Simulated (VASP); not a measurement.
# NaTiO2 (R-3m) in VASP: single point with r2SCAN

Aim: the single point of NaTiO2 with r2SCAN.

Everything below comes from runs of VASP 6.6.1. Logs are shortened: lines on timing, memory, paths and dates and some standing lists are left out, and cuts for length are marked.

## Step 1: Starting point

It takes space group R-3m (No. 166, trigonal). Conventional cell: a = 2.995 Å, b = 2.995 Å, c = 16.102 Å, α = 90.00°, β = 90.00°, γ = 120.00°. Na (site symmetry -3m) is surrounded by 6 O at 2.32 Å. Around Ti (site symmetry -3m) lie 6 O at 2.07 Å. O (site symmetry 3m) has 3 Ti at 2.07 Å and 3 Na at 2.32 Å as nearest neighbours.

The cell comes from a database or a generator and needn't be the stable form of this composition.

## Step 2: Single point, r2SCAN

File POSCAR:

```
NaTiO2
1.0
    5.6389641032      0.0000000000      0.0000000000
    4.8433789295      2.8878359896      0.0000000000
    4.8433789295      1.3343280162      2.5610867709
Na Ti O
1 1 2
Direct
    0.0000000000      0.0000000000      0.0000000000
    0.5000000000      0.5000000000      0.5000000000
    0.7631558747      0.7631558747      0.7631558747
    0.2368441253      0.2368441253      0.2368441253
```

File INCAR.step1:

```
SYSTEM = NaTiO2
  PREC = Accurate
  ENCUT = 520
  ISMEAR = -1
  SIGMA = 0.1
  LREAL = .False.
  LASPH = .True.
  NELM = 80
  NBANDS = 24
  GGA = PE
  ALGO = Normal
  EDIFF = 1E-4
  LWAVE = .True.
  LCHARG = .False.
```

File INCAR.step2:

```
SYSTEM = NaTiO2
  PREC = Accurate
  ENCUT = 520
  EDIFF = 1E-6
  ISMEAR = -1
  SIGMA = 0.1
  LREAL = .False.
  LASPH = .True.
  NELM = 80
  ALGO = Normal
  ISIF = 2
  LWAVE = .False.
  LCHARG = .True.
  METAGGA = R2SCAN
  LMIXTAU = .True.
  LELF = .True.
  LVHAR = .True.
  NBANDS = 24
  ISTART = 1
```

File KPOINTS:

```
Automatic mesh
0
Gamma
  9 9 9
  0 0 0
```

Potentials or basis: VASP PAW PBE potentials, release 64 (Na_pv, Ti_sv, O).

Launch:

```bash
> cat potpaw_PBE.64/Na_pv/POTCAR potpaw_PBE.64/Ti_sv/POTCAR potpaw_PBE.64/O/POTCAR > POTCAR
> cp INCAR.step1 INCAR
> mpirun -np 1 vasp_std > vasp.out
> cp INCAR.step2 INCAR
> mpirun -np 1 vasp_std > vasp.out
```

OUTCAR:

```text
SYSTEM = NaTiO2
   PREC = Accurate
   ENCUT = 520
   EDIFF = 1E-6
   ISMEAR = -1
   LREAL = .False.
   LASPH = .True.
   NELM = 80
   ISIF = 2
   METAGGA = R2SCAN
   ISTART = 1

 ion  position               nearest neighbor table
   1  0.000  0.000  0.000-   3 2.32   4 2.32   4 2.32   3 2.32   3 2.32   4 2.32
   2  0.500  0.500  0.500-   4 2.07   3 2.07   3 2.07   4 2.07   4 2.07   3 2.07
   3  0.763  0.763  0.763-   2 2.07   2 2.07   2 2.07   1 2.32   1 2.32   1 2.32
   4  0.237  0.237  0.237-   2 2.07   2 2.07   2 2.07   1 2.32   1 2.32   1 2.32

  LATTYP: Found a trigonal (rhomboedric) cell.
 ALAT       =     5.6389641032
 COS(alpha) =     0.8589128856

  Lattice vectors:

 A1 = (   5.6389641032,   0.0000000000,   0.0000000000)
 A2 = (   4.8433789295,   2.8878359896,   0.0000000000)
 A3 = (   4.8433789295,   1.3343280162,   2.5610867709)

Analysis of symmetry for initial positions (statically):
=====================================================================
 Subroutine PRICEL returns:
 Original cell was already a primitive cell.

 Routine SETGRP: Setting up the symmetry group for a
 trigonal (rhombohedral) supercell.

 Subroutine GETGRP returns: Found 12 space group operations
 (whereof 12 operations were pure point group operations)
 out of a pool of 12 trial point group operations.

The static configuration has the point symmetry D_3d.

Analysis of symmetry for dynamics (positions and initial velocities):
=====================================================================
 Subroutine PRICEL returns:
 Original cell was already a primitive cell.

 Routine SETGRP: Setting up the symmetry group for a
 trigonal (rhombohedral) supercell.

 Subroutine GETGRP returns: Found 12 space group operations
 (whereof 12 operations were pure point group operations)
 out of a pool of 12 trial point group operations.

The dynamic configuration has the point symmetry D_3d.

 Subroutine INISYM returns: Found 12 space group operations
 (whereof 12 operations are pure point group operations),
 and found     1 'primitive' translations

----------------------------------------------------------------------------------------

                                     Primitive cell

  volume of cell :      41.7058

  direct lattice vectors                    reciprocal lattice vectors
     5.638964103  0.000000000  0.000000000     0.177337536 -0.297424400 -0.180412152
     4.843378930  2.887835990  0.000000000     0.000000000  0.346280053 -0.180412152
     4.843378930  1.334328016  2.561086771     0.000000000  0.000000000  0.390459242

  length of vectors
     5.638964103  5.638964103  5.638964103     0.390459242  0.390459242  0.390459242

  position of ions in fractional coordinates (direct lattice)
     0.000000000  0.000000000  0.000000000
     0.500000000  0.500000000  0.500000000
     0.763155875  0.763155875  0.763155875
     0.236844125  0.236844125  0.236844125

  ion indices of the primitive-cell ions
   primitive index   ion index
                 1           1
                 2           2
                 3           3
                 4           4

----------------------------------------------------------------------------------------

 KPOINTS: Automatic mesh

Automatic generation of k-mesh.
 Grid dimensions read from file:
 generate k-points for:    9    9    9

 Generating k-lattice:

  Cartesian coordinates                     Fractional coordinates (reciprocal lattice)
     0.019704171 -0.033047156 -0.020045795     0.111111111  0.000000000  0.000000000
     0.000000000  0.038475561 -0.020045795     0.000000000  0.111111111  0.000000000
     0.000000000  0.000000000  0.043384360     0.000000000  0.000000000  0.111111111

  Length of vectors
     0.043384360  0.043384360  0.043384360

  Shift w.r.t. Gamma in fractional coordinates (k-lattice)
     0.000000000  0.000000000  0.000000000

 Subroutine IBZKPT returns following result:
 ===========================================

 Found     85 irreducible k-points:

 Following reciprocal coordinates:
            Coordinates               Weight
  0.000000  0.000000  0.000000      1.000000
  0.111111 -0.000000  0.000000      6.000000
  0.222222 -0.000000  0.000000      6.000000
  0.333333 -0.000000  0.000000      6.000000
  0.444444 -0.000000  0.000000      6.000000
  0.111111  0.111111  0.000000      6.000000
[... 16 lines left out ...]
 -0.333333  0.333333  0.000000      6.000000
  0.444444  0.444444  0.000000      6.000000
 [... further k-points ...]
   k-points           NKPTS =     85   k-points in BZ     NKDIM =     85   number of bands    NBANDS=     24
   number of dos      NEDOS =    301   number of ions     NIONS =      4
   total plane-waves  NPLWV =  74088
   dimension x,y,z NGX =    42 NGY =   42 NGZ =   42
   dimension x,y,z NGXF=    84 NGYF=   84 NGZF=   84
   ions per type =               1   1   2
   NGX,Y,Z   is equivalent  to a cutoff of  12.38, 12.38, 12.38 a.u.
   NGXF,Y,Z  is equivalent  to a cutoff of  24.76, 24.76, 24.76 a.u.
 SYSTEM =  NaTiO2
   PREC   = accura    normal or accurate (medium, high low for compatibility)
   ISTART =      1    job   : 0-new  1-cont  2-samecut
   ICHARG =      0    charge: 1-file 2-atom 10-const
   ISPIN  =      1    spin polarized calculation?
   LNONCOLLINEAR =      F non collinear calculations
   LSORBIT =      F    spin-orbit coupling
   LASPH  =      T    aspherical Exc in radial PAW
   ENCUT  =  520.0 eV  38.22 Ry    6.18 a.u.  10.48 10.48 10.48*2*pi/ulx,y,z
   NELM   =     80;   NELMIN=  2; NELMDL=  0     # of ELM steps
   EDIFF  = 0.1E-05   stopping-criterion for ELM
   LREAL  =      F    real-space projection
   EDIFFG = 0.1E-04   stopping-criterion for IOM
   NSW    =      0    number of steps for IOM
   IBRION =     -1    ionic relax: 0-MD 1-quasi-New 2-CG
   NFREE  =      0    steps in history (QN), initial steepest desc. (CG)
   ISIF   =      2    stress and relaxation
   ISYM   =      2    0-nonsym 1-usesym 2-fastsym
   POTIM  = 0.5000    time-step for ionic-motion
   TEBEG  =    0.0;   TEEND  =   0.0 temperature during run
   PSTRESS=    0.0 pullay stress
   NELECT =      31.0000    total number of electrons
   NUPDOWN=      -1.0000    fix difference up-down
   EMIN   =  10.00;   EMAX   =-10.00  energy-range for DOS
   EFERMI =   0.00;   METHOD = LEGACY
   ISMEAR =    -1;   SIGMA  =   0.10  broadening in eV -4-tet -1-fermi 0-gaus
   EFERMI_NEDOS =   21; number of points for ismear=-14 and -15
   IALGO  =     38    algorithm
   IMIX   =      4    mixing-type and parameters
     AMIX     =   0.40;   BMIX     =  1.00
     AMIX_MAG =   1.60;   BMIX_MAG =  1.00
  volume/ion in A,a.u.               =      10.43        70.36
  Fermi-wavevector in a.u.,A,eV,Ry     =   1.482962  2.802392 29.921609  2.199176
  Thomas-Fermi vector in A             =   2.596683
   LORBIT       =      0    0 simple, 1 ext, 2 COOP (PROOUT), +10 PAW based schemes
   METAGGA = R2SCAN    functional components
   LHFCALC =     F    Hartree Fock is set to
   AEXX    =    0.0000 exact exchange contribution
   IVDW    =     0    specifies the selected vdW correction
   LEPSILON=     F    determine dielectric tensor
   LRPA    =     F    only Hartree local field effects (RPA)
 non-spin polarized calculation
  energy-cutoff  :      520.00
  volume of cell :       41.71
 maximum number of plane-waves:      1148
 NGX is ok and might be reduce to    42
   NGX = 21   NGY = 21   NGZ = 21

 number of electron      31.0000002 magnetization

 Free energy of the ion-electron system (eV)
  ---------------------------------------------------
  ext. energy  EPLUGINS =         0.00000000
  ---------------------------------------------------
  free energy    TOTEN  =       -39.32129368 eV

  energy without entropy =      -39.25287880  energy(sigma->0) =      -39.28708624

 E-fermi :   7.6479     XC(G=0): -11.9871

 val. band max:        7.6413553655   @ k =  -0.1111   0.1111   0.1111
 cond. band min:       7.6630895783   @ k =   0.4444   0.2222   0.1111
 fundamental gap:      0.0217342128
 Fermi energy:         7.6478866237

 k-point     1 :       0.0000    0.0000    0.0000
  band No.  band energies     occupation
      1     -53.2140      2.00000
      2     -28.4491      2.00000
      3     -28.2514      2.00000
      4     -28.2514      2.00000
      5     -18.0328      2.00000
      6     -17.8606      2.00000
[... 16 lines left out ...]
     23      16.2434      0.00000
     24      22.4205      0.00000

 k-point     2 :       0.1111   -0.0000    0.0000
  band No.  band energies     occupation
      1     -53.2062      2.00000
      2     -28.4325      2.00000
      3     -28.3160      2.00000
      4     -28.2638      2.00000
      5     -18.0201      2.00000
      6     -17.8961      2.00000
[... 16 lines left out ...]
     23      16.3852      0.00000
     24      21.4374      0.00000

 k-point     3 :       0.2222   -0.0000    0.0000
  band No.  band energies     occupation
      1     -53.1865      2.00000
      2     -28.4787      2.00000
      3     -28.3877      2.00000
      4     -28.2950      2.00000
      5     -17.9931      2.00000
      6     -17.9755      2.00000
[... 16 lines left out ...]
     23      16.9193      0.00000
     24      20.1353      0.00000

 k-point     4 :       0.3333   -0.0000    0.0000
  band No.  band energies     occupation
      1     -53.1639      2.00000
      2     -28.6559      2.00000
      3     -28.3389      2.00000
      4     -28.3302      2.00000
      5     -18.0780      2.00000
      6     -17.9437      2.00000
[... 16 lines left out ...]
     23      17.3585      0.00000
     24      19.5658      0.00000

 k-point     5 :       0.4444   -0.0000    0.0000
  band No.  band energies     occupation
      1     -53.1491      2.00000
      2     -28.7691      2.00000
      3     -28.3530      2.00000
      4     -28.3064      2.00000
      5     -18.1374      2.00000
      6     -17.9165      2.00000
[... 16 lines left out ...]
     23      16.4574      0.00000
     24      20.1093      0.00000

 k-point     6 :       0.1111    0.1111    0.0000
  band No.  band energies     occupation
      1     -53.2062      2.00000
      2     -28.4325      2.00000
      3     -28.3160      2.00000
      4     -28.2638      2.00000
      5     -18.0213      2.00000
      6     -17.8960      2.00000
[... 16 lines left out ...]
     23      16.3684      0.00000
     24      21.3284      0.00000
[... 379 lines left out ...]
 k-point    21 :       0.4444    0.3333   -0.0000
  band No.  band energies     occupation
      1     -53.1526      2.00000
      2     -28.7110      2.00000
      3     -28.3823      2.00000
      4     -28.3138      2.00000
      5     -18.1007      2.00000
      6     -17.9305      2.00000
[... 16 lines left out ...]
     23      17.3836      0.00000
     24      18.9797      0.00000

 k-point    22 :      -0.4444    0.3333   -0.0000
  band No.  band energies     occupation
      1     -53.1426      2.00000
      2     -28.6967      2.00000
      3     -28.4902      2.00000
      4     -28.2940      2.00000
      5     -18.0911      2.00000
      6     -17.9817      2.00000
[... 16 lines left out ...]
     23      18.0322      0.00000
     24      18.8587      0.00000

 k-point    23 :      -0.3333    0.3333    0.0000
  band No.  band energies     occupation
      1     -53.1387      2.00000
      2     -28.6122      2.00000
      3     -28.6121      2.00000
      4     -28.2862      2.00000
      5     -18.0461      2.00000
      6     -18.0455      2.00000
[... 16 lines left out ...]
     23      18.5110      0.00000
     24      19.0144      0.00000

 k-point    24 :       0.4444    0.4444    0.0000
  band No.  band energies     occupation
      1     -53.1491      2.00000
      2     -28.7694      2.00000
      3     -28.3531      2.00000
      4     -28.3067      2.00000
      5     -18.1304      2.00000
      6     -17.9145      2.00000
[... 16 lines left out ...]
     23      17.6430      0.00000
     24      18.6344      0.00000

 [... further k-points ...]
[... 5 lines left out ...]
  --------------------------------------------------------------------------------------
  -------------------------------------------------------------------------------------
  Total        0.8020830     -0.1252169     -0.1733547      0.2764485      0.0461974      0.1676886
  in kB       30.8129845     -4.8103580     -6.6596284     10.6201034      1.7747292      6.4419588
  external PRESSURE =       6.4476660 kB  Pullay stress =       0.0000000 kB

 VOLUME and BASIS-vectors are now :
 -----------------------------------------------------------------------------
  energy-cutoff  :      520.00
  volume of cell :       41.71
      direct lattice vectors                 reciprocal lattice vectors
     5.638964103  0.000000000  0.000000000     0.177337536 -0.297424400 -0.180412152
     4.843378930  2.887835990  0.000000000     0.000000000  0.346280053 -0.180412152
     4.843378930  1.334328016  2.561086771     0.000000000  0.000000000  0.390459242

 POSITION                                       TOTAL-FORCE (eV/Angst)
 -----------------------------------------------------------------------------------
      0.00000      0.00000      0.00000         0.000000     -0.000000      0.000000
      7.66286      2.11108      1.28054        -0.000000      0.000000      0.000000
     11.69591      3.22217      1.95451        -0.093112     -0.025652     -0.015560
      3.62981      0.99999      0.60658         0.093112      0.025652      0.015560
 -----------------------------------------------------------------------------------
    total drift:                               -0.000000     -0.000000     -0.000000

  FREE ENERGIE OF THE ION-ELECTRON SYSTEM (eV)
  ---------------------------------------------------
  free  energy   TOTEN  =       -39.3212936806 eV

  energy  without entropy=      -39.2528787991  energy(sigma->0) =      -39.28708624
```

It took 14 min on 1 thread of AMD EPYC 7R13 (Zen 3), shared host; peak memory 0.3 GiB.

What came out:

| Quantity | Value |
| --- | --- |
| Free energy | -39.3213 eV |
| Pressure | 0.6 GPa |
| Largest force | 0.098 eV/Å |
| Band gap on the k mesh | none (metal or under the smearing width) |

Forces on the atoms (eV/Å):
```
Na   0.000  0.000  0.000
Ti   0.000  0.000  0.000
O   -0.093 -0.026 -0.016
O    0.093  0.026  0.016
```

Caveat: the PAW data sets were made with another functional, which shifts forces and pressure a little; an odd number of electrons without spin polarisation forces a metal; a magnetic or distorted state may lie lower; semilocal functionals often make such compounds metallic where correlation or magnetic order opens a gap, which also shifts bond lengths.
